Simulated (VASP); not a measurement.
# ScHg (Pm-3m) in VASP: further runs, part 3 of 3

VASP 6.6.1. Earlier steps stand in the parts before.

## (6) Electric field gradients, PBEsol (21.28 Å³/atom)

This run uses another cell than the first one, of 21.28 Å³/atom.

Contents of INCAR:

```
SYSTEM = ScHg
PREC = Accurate
ENCUT = 520
EDIFF = 1E-8
ISMEAR = -1
SIGMA = 0.08
LREAL = .False.
LASPH = .True.
NELM = 80
ALGO = Normal
ISIF = 2
LWAVE = .False.
LCHARG = .False.
GGA = PS
LEFG = .True.
NBANDS = 18
```

Contents of KPOINTS:

```
Automatic mesh
0
Gamma
  12 12 12
  0 0 0
```

Contents of POSCAR:

```
ScHg
1.0
    3.4915615467      0.0000000000      0.0000000000
    0.0000000000      3.4915615467      0.0000000000
    0.0000000000      0.0000000000      3.4915615467
Sc Hg
1 1
Direct
    0.5000000000      0.5000000000      0.5000000000
    0.0000000000      0.0000000000      0.0000000000
```

Potentials or basis: VASP PAW PBE potentials, release 64 (Sc_sv, Hg).

Command:

```console
cat potpaw_PBE.64/Sc_sv/POTCAR potpaw_PBE.64/Hg/POTCAR > POTCAR
mpirun -np 1 vasp_std > vasp.out
```

OUTCAR:

```text
SYSTEM = ScHg
   PREC = Accurate
   ENCUT = 520
   EDIFF = 1E-8
   ISMEAR = -1
   LREAL = .False.
   LASPH = .True.
   NELM = 80
   ISIF = 2
   GGA = PS

 ion  position               nearest neighbor table
   1  0.500  0.500  0.500-   2 3.02   2 3.02   2 3.02   2 3.02   2 3.02   2 3.02   2 3.02   2 3.02

   2  0.000  0.000  0.000-   1 3.02   1 3.02   1 3.02   1 3.02   1 3.02   1 3.02   1 3.02   1 3.02

  LATTYP: Found a simple cubic cell.
 ALAT       =     3.4915615467

  Lattice vectors:

 A1 = (   3.4915615467,   0.0000000000,   0.0000000000)
[... 718 lines left out ...]
  free  energy   TOTEN  =        -8.2750131757 eV

  energy  without entropy=       -8.2296785663  energy(sigma->0) =       -8.25234587

 Electric field gradients (V/A^2)
---------------------------------------------------------------------
 ion       V_xx      V_yy      V_zz      V_xy      V_xz      V_yz
---------------------------------------------------------------------
   1       0.000     0.000    -0.000    -0.000     0.000    -0.000
   2      -0.000    -0.000    -0.000    -0.000     0.000    -0.000
---------------------------------------------------------------------

 Electric field gradients after diagonalization (V/A^2)
 (convention: |V_zz| > |V_xx| > |V_yy|)
----------------------------------------------------------------------
 ion       V_xx      V_yy      V_zz     asymmetry (V_yy - V_xx)/ V_zz
----------------------------------------------------------------------
   1       0.000     0.000    -0.000       0.110
   2      -0.000    -0.000    -0.000      -0.189
----------------------------------------------------------------------

           NMR quadrupolar parameters

 Cq : quadrupolar parameter    Cq=e*Q*V_zz/h
 eta: asymmetry parameters     (V_yy - V_xx)/ V_zz
 Q  : nuclear electric quadrupole moment in mb (millibarn)
----------------------------------------------------------------------
 ion       Cq(MHz)       eta       Q (mb)
----------------------------------------------------------------------
   1      -0.000       0.110       1.000
   2      -0.000      -0.189       1.000
----------------------------------------------------------------------
```

OSZICAR:

```text
N       E                     dE             d eps       ncg     rms          rms(c)
DAV:   1     0.246932110748E+03    0.24693E+03   -0.11963E+04  3064   0.133E+03
DAV:   2     0.175444151195E+01   -0.24518E+03   -0.23991E+03  3064   0.415E+02
DAV:   3    -0.919008716887E+01   -0.10945E+02   -0.10693E+02  3868   0.103E+02
DAV:   4    -0.940538148227E+01   -0.21529E+00   -0.21442E+00  4092   0.147E+01
DAV:   5    -0.940777071930E+01   -0.23892E-02   -0.23891E-02  3998   0.142E+00    0.724E+00
DAV:   6    -0.837868983014E+01    0.10291E+01   -0.22532E+00  3940   0.169E+01    0.285E+00
DAV:   7    -0.828395178007E+01    0.94738E-01   -0.32282E-01  3980   0.551E+00    0.180E+00
DAV:   8    -0.827590213058E+01    0.80496E-02   -0.16384E-02  3892   0.153E+00    0.451E-01
DAV:   9    -0.827507211341E+01    0.83002E-03   -0.38721E-03  4196   0.605E-01    0.731E-02
DAV:  10    -0.827502255608E+01    0.49557E-04   -0.92487E-04  3930   0.339E-01    0.398E-02
DAV:  11    -0.827501406126E+01    0.84948E-05   -0.11796E-04  3900   0.128E-01    0.152E-02
DAV:  12    -0.827501322131E+01    0.83995E-06   -0.36240E-06  4086   0.211E-02    0.475E-03
DAV:  13    -0.827501313934E+01    0.81975E-07   -0.25395E-07  4026   0.564E-03    0.519E-04
DAV:  14    -0.827501318375E+01   -0.44412E-07   -0.49995E-08  3366   0.211E-03    0.861E-05
DAV:  15    -0.827501317566E+01    0.80936E-08   -0.16896E-09  1658   0.615E-04
   1 F= -.82750132E+01 E0= -.82523459E+01  d E =-.453346E-01
```

stdout:

```text
POSCAR found type information on POSCAR ScHg
 POSCAR found :  2 types and       2 ions
 scaLAPACK will be used
 -----------------------------------------------------------------------------
|                                                                             |
|                                                                             |
|     You enforced a specific xc type in the INCAR file but a different       |
|     I HOPE YOU KNOW WHAT YOU ARE DOING!                                     |
|                                                                             |
 -----------------------------------------------------------------------------

 LDA part: xc-table for (Slater+PW92), standard interpolation
 POSCAR, INCAR and KPOINTS ok, starting setup
 FFT: planning ... GRIDC
 FFT: planning ... GRID_SOFT
 FFT: planning ... GRID
 WAVECAR not read
 entering main loop
ion   1

ion   2
```

It took 1.8 min on 1 thread of Intel Xeon 8259CL, shared host; peak memory 0.21 GiB.

Results:

```yaml
Free_energy: -8.2750 eV
Pressure: -1.6 GPa
Band_gap_on_the_k_mesh: zero (an odd number of electrons rules out a gap without spin polarisation)
Largest_electric_field_gradient_by_atom: under 0.05 V/Å² on every atom
```

Levels at points of the mesh, in eV from the Fermi level:
| k point | band 9 | band 10 | band 11 | band 12 | band 13 | band 14 | band 15 | band 16 |
| --- | --- | --- | --- | --- | --- | --- | --- | --- |
| (0.00, 0.00, 0.00) | -7.13 | -7.13 | 0.32 | 0.32 | 2.45 | 2.45 | 2.45 | 4.92 |
| (0.50, 0.00, 0.00) | -7.05 | -5.06 | -3.86 | 0.00 | 0.80 | 0.80 | 2.25 | 3.13 |
| (0.50, 0.50, 0.00) | -6.64 | -4.07 | -0.99 | -0.99 | 0.57 | 2.04 | 2.04 | 2.93 |
| (0.50, 0.50, 0.50) | -6.62 | -1.76 | -1.76 | -1.76 | -0.91 | 2.99 | 2.99 | 5.39 |

Caveat: the PAW data sets were made with another functional, which shifts forces and pressure a little; spin-orbit coupling is left out, which moves the levels of the heavy elements.

## (7) Overview

| cell | gap on the mesh (eV) | pressure (GPa) |
| --- | --- | --- |
| a = 3.468 Å, 2 atoms | none | 0.1 |
| a = 3.480 Å, 2 atoms | none | -0.8 |
| a = 3.492 Å, 2 atoms | none | -1.6 |

Alike in all rows: task electric field gradients; level PBEsol; potentials or basis VASP PAW PBE potentials, release 64 (Sc_sv, Hg); no spin polarisation; k mesh 12 × 12 × 12; cutoff (eV) 520; smearing fermi-dirac 0.08 eV.

Caveats: the PAW data sets were made with another functional, which shifts forces and pressure a little; spin-orbit coupling is left out, which moves the levels of the heavy elements.

Total energies depend on the potentials used, so only differences within one code and one set of settings carry meaning.
